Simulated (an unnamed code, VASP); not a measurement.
# SnS in two plane-wave programs

Aim: how closely do two programs agree when they are given the same cell, functional and k mesh? Of the first pair: The structure shown is the start of the unnamed-code relaxation below; VASP solves that cell, so the two are compared at the walk's first step.

Calculated with the unnamed code; plane waves, with VASP 6.6.1 beside it; revPBE.

## Step 1: Starting point

The cell holds 4 atoms: 2 Sn and 2 S. Its edges and angles: a = 4.534 Å, b = 4.534 Å, c = 29.253 Å, α = 90.0°, β = 90.0°, γ = 90.0°. Vacuum lies along c. The height across the vacuum is the one that the program set for its solve, not the one typed.

## Step 2: unnamed code: relaxation, revPBE

The unnamed code runs on its default PAW (the set named soft_2) files.

The two programs are compared at the cell with which this relaxation starts, whose forces are those of its first step.

Input file input.yaml:

```yaml
crystal:
  lattice:
    - [4.5340287232, 0.0, 0.0]
    - [-0.00146421, 4.5340284868, 0.0]
    - [0.0, 0.0, 18.32770384]
  atoms:
    - { symbol: Sn, position: [0.0, 0.0, 0.42562483] }
    - { symbol: Sn, position: [0.5, 0.5, 0.57437517] }
    - { symbol: S, position: [0.498491, 0.001509, 0.5] }
    - { symbol: S, position: [0.998491, 0.501509, 0.5] }
  periodic: [true, true, false]
kpoints:
  mp_grid: { grid: [5, 5, 1] }
scf:
  occupations: { method: fermi_dirac, width: 0.05 }
hamiltonian:
  xc: revpbe
output:
  forces: true
  stress: true
  write_density: true
  write_potential: true
  elf: true
  volumetric_format: npy
relax:
  f_tol: 0.02
  max_steps: 50
  cell: {}
```

Command:

```
$ dft run input.yaml --threads 1 --pin off --max-ram 4096MiB --backend cpu --events-out ev --progress --plain --runs-dir out
```

Numbers of over 12 decimals in the logs are rounded to 6 here.

What it wrote:

```text
Warning: crystal.periodic: the lattice vector that does not repeat stood 0.000° off the slab's normal, 18.328 Å along it as the deck builds it. The run solves the slab on a vector along the normal, 29.253 Å long, with every atom where it was (on the deck's vector they left 15.60 Å outside them, and the widest stretch free of ions among them is 1.36 Å). A fractional position that the run reports is one of the run's ce [...]
crystal.periodic: the lattice vector that does not repeat stood 0.000° off the slab's normal, 18.328 Å along it as the deck builds it. The run solves the slab on a vector along the normal, 29.253 Å long, with every atom where it was (on the deck's vector they left 15.60 Å outside them, and the widest stretch free of ions among them is 1.36 Å). A fractional position that the run reports is one of the run's cell, which [...]
Engine: dft, aarch64-unknown-linux-gnu
Pseudopotentials: kind: paw
Pseudopotential: Sn, paw, valence charge 14, recommended cutoff 420 eV (normal), Sn.paw
Pseudopotential: S, paw, valence charge 6, recommended cutoff 420 eV (normal), S.paw
Functional definition: revPBE
  parameter kappa = 1.245
  parameter beta = 0.066725
  exchange = pbe_x(kappa = kappa, mu = beta*pi^2/3)
  correlation = pbe_c(beta = beta)
Crystal: 4 atoms, lattice volume = 601.356 Å³
Basis set: ecut = 420 eV, 11777 PW (Γ), exchange–correlation on 64×64×400 points (8 copies of the dense FFT grid, shifted against one another)
Bands: 24, of which v1, the nominal top of the filled ones, is band 20 counted from 1 (19 counted from 0)
Symmetry: 4 space group operations
Space group: Aem2 (ITA 39), of the structure as read, at distance tolerance 8.4e-5 Å
k-points: 9 of 25 (time reversal used)
Non-local potential: Sn, projectors of the file, l = 0: 2, l = 1: 2, l = 2: 2, l = 3: 2
Non-local potential: S, projectors of the file, l = 0: 2, l = 1: 2, l = 2: 2
PAW form: soft (Blöchl's): semilocal exchange-correlation on the pseudo side does not see the compensation charge
PAW frozen core: Sn, regenerated for the run's functional, and the local potential with it (the file was generated under x = pbe(κ = 0.804, μ = 0.219515), c = pbe(β = 0.066725))
PAW frozen core: S, regenerated for the run's functional, and the local potential with it (the file was generated under x = pbe(κ = 0.804, μ = 0.219515), c = pbe(β = 0.066725))
PAW one-centre angular grid: Sn, 590 points (default); XC on 64 Gauss nodes
PAW one-centre angular grid: S, 110 points (default); XC on 64 Gauss nodes
Initial density: superposition of atomic densities (neutral atoms: chi_scale 0, normalization atom), corrected by the library's trained network
Initial wavefunctions: pseudopotential atomic-orbital guess
[...]
SCF iter   3: F=—  HF=-13871.119210 eV  |F-HF|=—  |Δ(HF+E_count)|=   1.66e-4  Δρ=6.37e-5  dr2=2.45e-5  ethr=2.89e-7  ⟨swp⟩=2.9  Hψ=381  notcnv=0
SCF iter   4: F=—  HF=-13871.119214 eV  |F-HF|=—  |Δ(HF+E_count)|=   3.20e-6  Δρ=1.06e-5  dr2=1.39e-6  ethr=6.12e-8  ⟨swp⟩=2.4  Hψ=309  notcnv=0
SCF iter   5: F=-13871.119214 eV  HF=-13871.119214 eV  |F-HF|=4.20e-8  |Δ(HF+E_count)|=   8.90e-8  Δρ=2.83e-6  dr2=6.25e-8  ethr=8.53e-10  ⟨swp⟩=13.1  Hψ=2020  notcnv=0
SCF 4 converged in 5 iterations: F = -13871.119214 eV  dr2 = 6.25e-8
relax step   4: F+E_penalty+E_count = -13871.11921372 eV  Δ(F+E_penalty+E_count) = -1.395e-3 eV  max|allowed force component| = 1.930e-2 eV/Å  Δτ_max = 0.0171 Å  P = +0.026 N/m  Ω = 713.292 Å³  energy of the carried Pulay correction = -4.363e-3 eV  fix = [c, alpha, beta]  reactions: c +0.000 N/m  (5 SCF iters, dr2 threshold 3.41e-7 eV, accepted)
Basis set: ecut = 420 eV, 13973 PW (Γ), exchange–correlation on 72×72×400 points (8 copies of the dense FFT grid, shifted against one another)
Initial wavefunctions: pseudopotential atomic-orbital guess (no wavefunctions were taken with the density)
iter 1 solved again at ethr=1.33e-6 eV; its pass at ethr=3.10e-3 eV (dr2=5.31e-4 eV) is discarded
SCF iter   1: F=—  HF=-13871.123693 eV  |F-HF|=—  |Δ(HF+E_count)|=         —  Δρ=5.42e-5  dr2=3.11e-6  ethr=1.33e-6  ⟨swp⟩=4.2  Hψ=1940  notcnv=0
preconditioner: auto → Resta (q_TF=auto, 1.688 Å⁻¹)  ε∞=1.6  [insulator: Δε(μ)=1.269 eV  Ē_g=7.722 eV  σ=0.050 eV  W_gap=1.00  n_scr=58 (ndim 8)  ℏωp=6.2 eV  f_vac=0.794  D(μ)=0.00/eV (n_scr^D=0)  ε∞_Penn≈1.6  vacuum switching on, ρ_ref=4.3e-3 e/Å³]
SCF iter   2: F=—  HF=-13871.123801 eV  |F-HF|=—  |Δ(HF+E_count)|=   1.08e-4  Δρ=2.65e-5  dr2=8.33e-7  ethr=7.78e-9  ⟨swp⟩=2.8  Hψ=455  notcnv=0
SCF iter   3: F=—  HF=-13871.123809 eV  |F-HF|=—  |Δ(HF+E_count)|=   8.16e-6  Δρ=6.74e-6  dr2=1.44e-7  ethr=2.08e-9  ⟨swp⟩=3.0  Hψ=450  notcnv=0
SCF iter   4: F=—  HF=-13871.123810 eV  |F-HF|=—  |Δ(HF+E_count)|=   7.18e-7  Δρ=1.88e-6  dr2=4.17e-8  ethr=3.61e-10  ⟨swp⟩=2.8  Hψ=427  notcnv=0
SCF iter   5: F=—  HF=-13871.123810 eV  |F-HF|=—  |Δ(HF+E_count)|=   2.50e-8  Δρ=4.55e-7  dr2=8.98e-10  ethr=1.04e-10  ⟨swp⟩=2.7  Hψ=332  notcnv=0
SCF iter   6: F=—  HF=-13871.123810 eV  |F-HF|=—  |Δ(HF+E_count)|=   3.89e-9  Δρ=7.59e-8  dr2=4.45e-11  ethr=2.24e-12  ⟨swp⟩=2.9  Hψ=446  notcnv=0
SCF iter   7: F=-13871.123810 eV  HF=-13871.123810 eV  |F-HF|=3.64e-12  |Δ(HF+E_count)|=  1.60e-10  Δρ=1.68e-8  dr2=1.95e-12  ethr=1.00e-12  ⟨swp⟩=10.9  Hψ=1475  notcnv=0
SCF 5 converged in 7 iterations: F = -13871.123810 eV  dr2 = 1.95e-12
relax step   5: F+E_penalty+E_count = -13871.12380979 eV  Δ(F+E_penalty+E_count) = -4.596e-3 eV  max|allowed force component| = 1.747e-2 eV/Å  Δτ_max = 0.0000 Å  P = +0.030 N/m  Ω = 713.292 Å³  fix = [c, alpha, beta]  reactions: c +0.000 N/m  stress off target by 2.96e-2 N/m on what of the cell is left free  SCF on the basis re-selected at this cell (its energy is not comparable with the rows above)  (7 SCF iters)
basis re-selected at this cell: Δ(F+E_penalty+E_count) = -4.596e-3 eV, ΔP = +0.004 N/m vs the last step (what re-selecting the basis moved, of the pressure what is left beyond the Pulay correction that the steps carried, after the strain that the cell walked since its last selection, with what the two solves' SCF thresholds leave and, on support functions, any second-order correction that the steps lacked; it is no measure of the basis error at this ecutwfc). The dense FFT grid was sized anew with the basis: this SCF ran on 36×36×200 points, the steps before it on 32×32×200, so part of this shift can come from that change (see relax.cell in the input reference). [rest of the remark cut]
WARN: The output density's exchange-correlation potential varies sharply where the density is thin. Do not read a vacuum level from v_tot or v_xc, or from such a field of the output density. On a cell that repeats whose density bears no net charge and no dipole along the vacuum's axis use v_es (v_loc + v_h of the components); under efield.dipole_correction with no amplitude use v_es + v_field, which holds any externa [...]
SCF converged after 7 iterations
Free energy (F): -13871.123810 eV
Harris-Foulkes:  -13871.123810 eV  (|F-HF|=3.64e-12)
Internal energy: -13871.123809 eV  (E = F + TS)
E sigma→0 (E₀):  -13871.123809 eV
Entropy (-TS):   -0.000001 eV (-0.000 meV/atom)
Fermi energy:    -3.943571 eV
--- Per-component energies (eV) ---
  E_band       = -692.458202
  E_kinetic    = 581.124943
  E_local      = -38451.036386  (includes V_loc(G=0)·N_el)
  E_nonlocal   = -10.144439
  E_hartree    = 19131.349818
  E_xc         = -960.125320
  E_vxc        = -364.091520  (∫ρ·V_xc dr)
  E_paw        = -9483.898247  (= ΣΔE_a)
  E_vpaw       = -711.010406  (= ΣTr[D̂ρ^β])
  E_aug_tail   = 0.000003  (compensation charges beyond the density's cutoff)
  E_ewald      = 15321.622814
  E_core_change = -0.016994  (= ΣΔE_core)
  E_smearing   = -0.000001  (= −TS)
  E_closure    = 0.000000  (closes the sum)
  Σ components = -13871.123810   (vs F -13871.123810, Δ=0.00e0)
--- Forces (eV/Å), atoms counted from 1 ---
  atom   1  Sn    -0.00166174     0.00166120    -0.01747072
  atom   2  Sn    -0.00166174     0.00166120     0.01747072
  atom   3  S      0.00166175    -0.00166121    -0.00000000
  atom   4  S      0.00166175    -0.00166121     0.00000000
  max |Σ_I F_I| component: 2.18e-8 eV/Å
--- 2D stress c σ (N/m, compression-positive) ---
        0.029547      -0.000071      -0.000000
       -0.000071       0.029547       0.000000
       -0.000000       0.000000       0.000000
  P = ½ c Tr σ = 0.0295 N/m
--- Band table (eV; the first three rows and the last of 9) ---
  k-point 0: bands = [... 16 lower, -5.9388, -5.9387, -5.6616, -5.1001, -3.3383, -2.8642, -1.3706, -1.3706]
  k-point 1: bands = [... 16 lower, -6.2978, -6.0077, -5.5505, -4.6891, -3.2569, -2.1842, -1.4544, -1.1740]
  k-point 2: bands = [... 16 lower, -7.0726, -6.5874, -5.2268, -4.6794, -2.2099, -1.3985, -0.8229, -0.6214]
  k-point 8: bands = [... 16 lower, -5.9141, -5.5336, -5.4054, -4.8955, -1.9077, -1.3432, -0.7001, -0.3337]
  the weakly bound empty levels are not read free of the cell's end (no_gap_told)
--- Relaxed structure (4 steps of the walk, 4 accepted, 1 SCFs on fresh bases) ---
  F+E_penalty+E_count = -13871.12380979 eV   max|allowed force component| = 1.747e-2 eV/Å   (the final SCF, on the basis selected at the relaxed cell)
  cell:  # Å, volume = 713.2919 Å³
    - [4.938012, 0.000805859, 0]
    - [-0.000788812, 4.938012, 0]
    - [0, 0, 29.252504]
  atoms:
    - { symbol: Sn, position: [-0.000623459, 0.000623459, 0.271863] }
    - { symbol: Sn, position: [0.499377, 0.500623, 0.354671] }
    - { symbol: S, position: [0.499114, 0.000885541, 0.313267] }
    - { symbol: S, position: [0.999114, 0.500886, 0.313267] }
```

It took 54 s on 1 thread of Arm Neoverse V2, shared host; peak memory 0.65 GiB.

## Step 3: VASP: single point, revPBE, start cell, pair 1

The same cell, functional, mesh and smearing now go to VASP, with its own data sets.

Lines of VASP's logs that name or quote its potential files are left out.

Input file INCAR:

```
SYSTEM = SnS
PREC = Accurate
ENCUT = 400
EDIFF = 1E-06
NELM = 120
ISMEAR = -1
SIGMA = 0.05
LREAL = .FALSE.
ALGO = Normal
GGA = RE
NBANDS = 26
LORBIT = 11
LWAVE = .FALSE.
LCHARG = .FALSE.
ISIF = 2
LDIPOL = .TRUE.
IDIPOL = 3
DIPOL = 0.5 0.5 0.313
LVHAR = .TRUE.
LASPH = .TRUE.
GGA_COMPAT = .FALSE.
EFERMI = MIDGAP
NELMDL = -8
```

Input file POSCAR:

```
SnS
1.0
    4.5340290000      0.0000000000      0.0000000000
   -0.0014640000      4.5340280000      0.0000000000
    0.0000000000      0.0000000000     29.2525040000
Sn S
2 2
Direct
    0.0000000000      0.0000000000      0.2666686585
    0.4999998897      0.5000000000      0.3598658768
    0.4984909027      0.0015090335      0.3132672676
    0.9984910130      0.5015090335      0.3132672676
```

Input file KPOINTS:

```
Automatic mesh
0
Gamma
5 5 1
0 0 0
```

Potentials, in the order of the species: Sn_d and S (PBE family, release 64).

Command:

```
$ mpirun -np 1 vasp_std
```

What it wrote:

```text
[banner, memory and clock lines left out]
running    1 mpi-ranks, on    1 nodes
 distrk:  each k-point on    1 cores,    1 groups
 distr:  one band on    1 cores,    1 groups

 POSCAR found type information on POSCAR SnS
 POSCAR found :  2 types and       4 ions
|                                                                             |
|               ----> ADVICE to this user running VASP <----                  |
|                                                                             |
|     You enforced a specific xc type in the INCAR file but a different       |
|     [... a line on the potential file left out ...]
|     I HOPE YOU KNOW WHAT YOU ARE DOING!                                     |
|                                                                             |

 LDA part: xc-table for (Slater+PW92), standard interpolation
 POSCAR, INCAR and KPOINTS ok, starting setup
 FFT: planning ... GRIDC
 FFT: planning ... GRID_SOFT
 FFT: planning ... GRID
 WAVECAR not read
 entering main loop
       N       E                     dE             d eps       ncg     rms          rms(c)
DAV:   1     0.250493666981E+03    0.25049E+03   -0.15141E+04   628   0.954E+02
DAV:   2     0.187075956492E+02   -0.23179E+03   -0.22721E+03   574   0.242E+02
DAV:   3    -0.154509243321E+02   -0.34159E+02   -0.33342E+02   618   0.103E+02
DAV:   4    -0.167418579490E+02   -0.12909E+01   -0.12874E+01   554   0.225E+01
DAV:   5    -0.167754118942E+02   -0.33554E-01   -0.33513E-01   646   0.397E+00
DAV:   6    -0.167768959777E+02   -0.14841E-02   -0.14840E-02   668   0.740E-01
DAV:   7    -0.167769130930E+02   -0.17115E-04   -0.17116E-04   686   0.799E-02
DAV:   8    -0.167769135943E+02   -0.50136E-06   -0.50092E-06   584   0.134E-02    0.968E+00
DAV:   9    -0.157655965032E+02    0.10113E+01   -0.28209E+00   638   0.877E+00    0.682E+00
DAV:  10    -0.157539899709E+02    0.11607E-01   -0.99728E-01   584   0.397E+00    0.229E+00
DAV:  11    -0.157333531401E+02    0.20637E-01   -0.23063E-01   636   0.274E+00    0.423E-01
DAV:  12    -0.157306055286E+02    0.27476E-02   -0.43350E-02   630   0.119E+00    0.166E-01
DAV:  13    -0.157304243053E+02    0.18122E-03   -0.24777E-03   668   0.310E-01    0.902E-02
DAV:  14    -0.157296509701E+02    0.77334E-03   -0.29717E-03   684   0.216E-01    0.838E-02
[...]
DAV:  19    -0.157290691403E+02   -0.73319E-04   -0.83188E-06   524   0.101E-02    0.526E-03
DAV:  20    -0.157291689277E+02   -0.99787E-04   -0.82572E-06   494   0.786E-03    0.178E-03
DAV:  21    -0.157291875289E+02   -0.18601E-04   -0.69610E-07   462   0.489E-03    0.116E-03
DAV:  22    -0.157292147018E+02   -0.27173E-04   -0.70357E-07   414   0.322E-03    0.107E-03
DAV:  23    -0.157292250499E+02   -0.10348E-04   -0.83085E-07   422   0.261E-03    0.482E-04
DAV:  24    -0.157292300869E+02   -0.50369E-05   -0.11095E-07   418   0.146E-03    0.548E-04
DAV:  25    -0.157292332882E+02   -0.32013E-05   -0.85074E-08   392   0.826E-04    0.155E-04
DAV:  26    -0.157292339366E+02   -0.64843E-06   -0.87602E-09   422   0.350E-04
   1 F= -.15729234E+02 E0= -.15729007E+02  d E =-.454295E-03
```

Hardware: 1 MPI rank of Intel Xeon Platinum 8488C (Sapphire Rapids), shared host.

(Continued in part 2 of 2.)

[Lines on the potential files, build, host, timing and source positions are cut from VASP's logs without a mark.]

[Logs are printed without paths, hosts, clocks, repeated set-up lines and the standing remarks that a program may print on its own settings, such as how far it seeks lower states.]

[Hosts, paths, dates, database ids (printed as entryN), source tags and the programs' standing remarks are cut or masked in the printed files.]

[VASP runs that did not converge can be left out without a line of their own.]
